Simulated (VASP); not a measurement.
# NbAu2 (P6/mmm) in VASP: notebook

Runs on NbAu2. Level: PBEsol. Tasks: single point.

Program: VASP 6.6.1. These are calculated values, not measurements. Logs are shortened: lines on timing, memory, paths and dates and some standing lists are left out, and cuts for length are marked.

**1. The cell of the first run**

Symmetry: P6/mmm, No. 191, hexagonal system. Conventional cell: a = 4.622 Å, b = 4.622 Å, c = 2.728 Å, α = 90.00°, β = 90.00°, γ = 120.00°. Within 3.6 Å of Nb (site symmetry 6/mmm) lie 2 Nb at 2.73 Å and 12 Au at 3.00 Å. Within 3.5 Å of Au (site symmetry -6m2) lie 5 Au at 2.67 to 2.73 Å and 6 Nb at 3.00 Å.

**2. Single point, PBEsol**

INCAR

```
ALGO = Fast
EDIFF = 1E-7
ENCUT = 520
GGA = PS
ISIF = 2
ISMEAR = 0
LASPH = True
LCHARG = False
LREAL = False
LWAVE = False
NBANDS = 24
NELM = 60
PREC = Accurate
SIGMA = 0.1
```

KPOINTS

```
k-points
0
Gamma
  12 12 16
```

POSCAR

```
NbAu2
1.0
    4.6215351600      0.0000000000      0.0000000000
   -2.3107675800      4.0023668530      0.0000000000
    0.0000000000      0.0000000000      2.7282413893
Nb Au
1 2
Direct
    0.0000000000      0.0000000000      0.0000000000
    0.3333333333      0.6666666667      0.5000000000
    0.6666666667      0.3333333333      0.5000000000
```

Potentials or basis: VASP PAW PBE potentials, release 64 (Nb_sv, Au).

Command:

```console
$ cat potpaw_PBE.64/Nb_sv/POTCAR potpaw_PBE.64/Au/POTCAR > POTCAR
$ mpirun -np 1 vasp_std > vasp.out
```

OUTCAR:

```text
EDIFF = 1E-7
   ENCUT = 520
   GGA = PS
   ISIF = 2
   ISMEAR = 0
   LASPH = True
   LREAL = False
   NELM = 60
   PREC = Accurate

 ion  position               nearest neighbor table
   1  0.000  0.000  0.000-   2 3.00   3 3.00   2 3.00   3 3.00   2 3.00   2 3.00   3 3.00   3 3.00
                             3 3.00   3 3.00   2 3.00   2 3.00
   2  0.333  0.667  0.500-   3 2.67   3 2.67   3 2.67   1 3.00   1 3.00   1 3.00   1 3.00   1 3.00
                             1 3.00
   3  0.667  0.333  0.500-   2 2.67   2 2.67   2 2.67   1 3.00   1 3.00   1 3.00   1 3.00   1 3.00
                             1 3.00

  LATTYP: Found a hexagonal cell.
 ALAT       =     4.6215351600
 C/A-ratio  =     0.5903322803

  Lattice vectors:

 A1 = (   4.6215351600,   0.0000000000,   0.0000000000)
 A2 = (  -2.3107675800,   4.0023668530,   0.0000000000)
 A3 = (   0.0000000000,   0.0000000000,   2.7282413893)

Analysis of symmetry for initial positions (statically):
=====================================================================
 Subroutine PRICEL returns:
 Original cell was already a primitive cell.

 Routine SETGRP: Setting up the symmetry group for a
 hexagonal supercell.

 Subroutine GETGRP returns: Found 24 space group operations
 (whereof 24 operations were pure point group operations)
 out of a pool of 24 trial point group operations.

The static configuration has the point symmetry D_6h.

Analysis of symmetry for dynamics (positions and initial velocities):
=====================================================================
 Subroutine PRICEL returns:
 Original cell was already a primitive cell.

 Routine SETGRP: Setting up the symmetry group for a
 hexagonal supercell.

 Subroutine GETGRP returns: Found 24 space group operations
 (whereof 24 operations were pure point group operations)
 out of a pool of 24 trial point group operations.

The dynamic configuration has the point symmetry D_6h.

 Subroutine INISYM returns: Found 24 space group operations
 (whereof 24 operations are pure point group operations),
 and found     1 'primitive' translations

----------------------------------------------------------------------------------------

                                     Primitive cell

  volume of cell :      50.4645

  direct lattice vectors                    reciprocal lattice vectors
     4.621535160  0.000000000  0.000000000     0.216378317  0.124926080  0.000000000
[... 88 lines left out ...]
   EDIFF  = 0.1E-06   stopping-criterion for ELM
   LREAL  =      F    real-space projection
   EDIFFG = 0.1E-05   stopping-criterion for IOM
   NSW    =      0    number of steps for IOM
   IBRION =     -1    ionic relax: 0-MD 1-quasi-New 2-CG
   NFREE  =      0    steps in history (QN), initial steepest desc. (CG)
   ISIF   =      2    stress and relaxation
   ISYM   =      2    0-nonsym 1-usesym 2-fastsym
   POTIM  = 0.5000    time-step for ionic-motion
   TEBEG  =    0.0;   TEEND  =   0.0 temperature during run
   PSTRESS=    0.0 pullay stress
   NELECT =      35.0000    total number of electrons
   NUPDOWN=      -1.0000    fix difference up-down
   EMIN   =  10.00;   EMAX   =-10.00  energy-range for DOS
   EFERMI =   0.00;   METHOD = LEGACY
   ISMEAR =     0;   SIGMA  =   0.10  broadening in eV -4-tet -1-fermi 0-gaus
   EFERMI_NEDOS =   21; number of points for ismear=-14 and -15
   IALGO  =     68    algorithm
   IMIX   =      4    mixing-type and parameters
     AMIX     =   0.40;   BMIX     =  1.00
     AMIX_MAG =   1.60;   BMIX_MAG =  1.00
  volume/ion in A,a.u.               =      16.82       113.52
  Fermi-wavevector in a.u.,A,eV,Ry     =   1.449113  2.738426 28.571254  2.099928
  Thomas-Fermi vector in A             =   2.566877
   LORBIT       =      0    0 simple, 1 ext, 2 COOP (PROOUT), +10 PAW based schemes
   GGA     = PS    functional components
   LHFCALC =     F    Hartree Fock is set to
   AEXX    =    0.0000 exact exchange contribution
   IVDW    =     0    specifies the selected vdW correction
   LEPSILON=     F    determine dielectric tensor
   LRPA    =     F    only Hartree local field effects (RPA)
 non-spin polarized calculation
 RMM-DIIS sequential band-by-band and
 Gauss-broadening in eV      SIGMA  =   0.10
  energy-cutoff  :      520.00
  volume of cell :       50.46
 maximum number of plane-waves:      1384
 NGX is ok and might be reduce to    36
   NGX = 17   NGY = 17   NGZ = 11

 number of electron      34.9999993 magnetization

 Free energy of the ion-electron system (eV)
  ---------------------------------------------------
  ext. energy  EPLUGINS =         0.00000000
  ---------------------------------------------------
  free energy    TOTEN  =       -19.40210591 eV

  energy without entropy =      -19.39615936  energy(sigma->0) =      -19.39913263

 E-fermi :  11.2062     XC(G=0): -12.9935

 val. band max:       11.2014826546   @ k =   0.0833   0.0000   0.2500
 cond. band min:      11.2089051249   @ k =   0.4167   0.0833   0.5000
 fundamental gap:      0.0074224703
 Fermi energy:        11.2062012701

 k-point     1 :       0.0000    0.0000    0.0000
  band No.  band energies     occupation
      1     -44.3872      2.00000
      2     -20.5383      2.00000
      3     -20.5383      2.00000
      4     -19.5704      2.00000
      5       1.2603      2.00000
      6       3.7567      2.00000
[... 637 lines left out ...]
     23      16.3747      0.00000
     24      20.3248      0.00000

 [... further k-points ...]

------------------------ aborting loop because EDIFF is reached ----------------------------------------

  FORCE on cell =-STRESS in cart. coord.  units (eV):
  Direction    XX          YY          ZZ          XY          YZ          ZX
  --------------------------------------------------------------------------------------
  -------------------------------------------------------------------------------------
  Total       -0.1564952     -0.1564952     -0.1272310      0.0000000      0.0000000      0.0000000
  in kB       -4.9685052     -4.9685052     -4.0394082      0.0000000      0.0000000      0.0000000
  external PRESSURE =      -4.6588062 kB  Pullay stress =       0.0000000 kB

 VOLUME and BASIS-vectors are now :
 -----------------------------------------------------------------------------
  energy-cutoff  :      520.00
  volume of cell :       50.46
      direct lattice vectors                 reciprocal lattice vectors
     4.621535160  0.000000000  0.000000000     0.216378317  0.124926080  0.000000000
    -2.310767580  4.002366853  0.000000000     0.000000000  0.249852159  0.000000000
     0.000000000  0.000000000  2.728241389     0.000000000  0.000000000  0.366536482

 POSITION                                       TOTAL-FORCE (eV/Angst)
 -----------------------------------------------------------------------------------
      0.00000      0.00000      0.00000        -0.000000      0.000000     -0.000000
     -0.00000      2.66824      1.36412        -0.000000      0.000000      0.000000
      2.31077      1.33412      1.36412         0.000000     -0.000000     -0.000000
 -----------------------------------------------------------------------------------
    total drift:                                0.000000      0.000000     -0.000000

  FREE ENERGIE OF THE ION-ELECTRON SYSTEM (eV)
  ---------------------------------------------------
  free  energy   TOTEN  =       -19.4021059113 eV

  energy  without entropy=      -19.3961593564  energy(sigma->0) =      -19.39913263
```

OSZICAR:

```text
N       E                     dE             d eps       ncg     rms          rms(c)
DAV:   1     0.289275460189E+03    0.28928E+03   -0.18450E+04  8208   0.145E+03
DAV:   2    -0.101192424539E+02   -0.29939E+03   -0.28894E+03  9664   0.434E+02
DAV:   3    -0.211755717168E+02   -0.11056E+02   -0.10810E+02 12680   0.728E+01
[... 16 lines left out ...]
RMM:  20    -0.194021054328E+02   -0.30833E-06   -0.48001E-06 10258   0.951E-03    0.759E-03
RMM:  21    -0.194021056546E+02   -0.22173E-06   -0.27415E-06  8450   0.691E-03    0.536E-03
RMM:  22    -0.194021057984E+02   -0.14380E-06   -0.16118E-06  8004   0.582E-03    0.297E-03
RMM:  23    -0.194021058561E+02   -0.57715E-07   -0.11267E-06  7296   0.550E-03    0.589E-04
RMM:  24    -0.194021059113E+02   -0.55179E-07   -0.57832E-07  6588   0.407E-03
   1 F= -.19402106E+02 E0= -.19399133E+02  d E =-.594655E-02
```

stdout:

```text
POSCAR found type information on POSCAR NbAu
 POSCAR found :  2 types and       3 ions
 scaLAPACK will be used
[... 40 lines left out ...]
 num prob  num prob  num prob  num prob  num prob  num prob  num prob  num prob  num prob  num prob  num prob  num prob  num prob  num prob WARNING in EDDRMM: call to ZHEGV failed, returncode =   6  3     18
 num prob  num prob  num prob  num prob  num prob  num prob WARNING in EDDRMM: call to ZHEGV failed, returncode =   6  3     15
 num prob  num prob  num prob  num prob  num prob  num prob  num prob  num prob  num prob  num prob  num prob WARNING in EDDRMM: call to ZHEGV failed, returncode =   6  3     19
 num prob  num prob  num prob  num prob  num prob  num prob  num prob  num prob  num prob  num prob  num prob  num prob  num prob  num prob  num prob  num prob  num prob RMM:  24    -0.194021059113E+02   -0.55179E-07   -0.57832E-07  6588   0.407E-03
```

Run time: 3 min. Hardware: 1 thread of Intel Xeon Platinum 8559C (Emerald Rapids), shared host; peak memory 0.31 GiB.

What came out:

```
Free energy            : -19.4021 eV
Pressure               : -0.5 GPa
Band gap on the k mesh : zero (an odd number of electrons rules out a gap without spin polarisation)
```

Stress tensor (GPa, compression positive):
```
-0.50  0.00  0.00
 0.00 -0.50  0.00
 0.00  0.00 -0.40
```

Caveat: the PAW data sets were made with another functional, which shifts forces and pressure a little; spin-orbit coupling is left out, which moves the levels of the heavy elements.

**3. Single point, PBEsol (17.33 Å³/atom)**

This run uses another cell than the first one, of 17.33 Å³/atom.

INCAR

```
SYSTEM = NbAu2
  PREC = Accurate
  ENCUT = 520
  EDIFF = 1E-7
  ISMEAR = 0
  SIGMA = 0.1
  LREAL = .FALSE.
  LASPH = .TRUE.
  NELM = 60
  ALGO = Fast
  ISIF = 2
  LWAVE = .FALSE.
  LCHARG = .FALSE.
  GGA = PS
  NBANDS = 24
```

KPOINTS

```
regular mesh
0
G
  12 12 16
  0 0 0
```

POSCAR

```
NbAu2
1.0
    4.6672959099      0.0000000000      0.0000000000
   -2.3336479550      4.0419968250      0.0000000000
    0.0000000000      0.0000000000      2.7552554371
Nb Au
1 2
Direct
    0.0000000000      0.0000000000      0.0000000000
    0.3333333333      0.6666666667      0.5000000000
    0.6666666667      0.3333333333      0.5000000000
```

Potentials or basis: VASP PAW PBE potentials, release 64 (Nb_sv, Au).

Command:

```console
$ cat potpaw_PBE.64/Nb_sv/POTCAR potpaw_PBE.64/Au/POTCAR > POTCAR
$ mpirun -np 1 vasp_std > vasp.out
```

Wall time 2.9 min (1 thread of Intel Xeon Platinum 8559C (Emerald Rapids), shared host); peak memory 0.32 GiB.

Results (log left out):

| Quantity | Value |
| --- | --- |
| Free energy | -19.3716 eV |
| Pressure | -6.1 GPa |
| Band gap on the k mesh | zero (an odd number of electrons rules out a gap without spin polarisation) |

Levels at points of the mesh, in eV from the Fermi level:
| k point | band 16 | band 17 | band 18 | band 19 | band 20 | band 21 |
| --- | --- | --- | --- | --- | --- | --- |
| (0.00, 0.00, 0.00) | -2.40 | -2.15 | -2.15 | 2.61 | 2.65 | 2.65 |
| (0.50, 0.00, 0.00) | -2.83 | -2.25 | -0.72 | 0.50 | 0.62 | 2.34 |
| (0.00, 0.00, 0.50) | 0.06 | 0.06 | 0.27 | 1.57 | 1.57 | 5.47 |
| (0.50, 0.00, 0.50) | -1.09 | -0.95 | 0.42 | 0.78 | 1.17 | 2.47 |

Caveat: the cell stands under tension; the PAW data sets were made with another functional, which shifts forces and pressure a little; spin-orbit coupling is left out, which moves the levels of the heavy elements.

(Continued in part 2 of 2.)
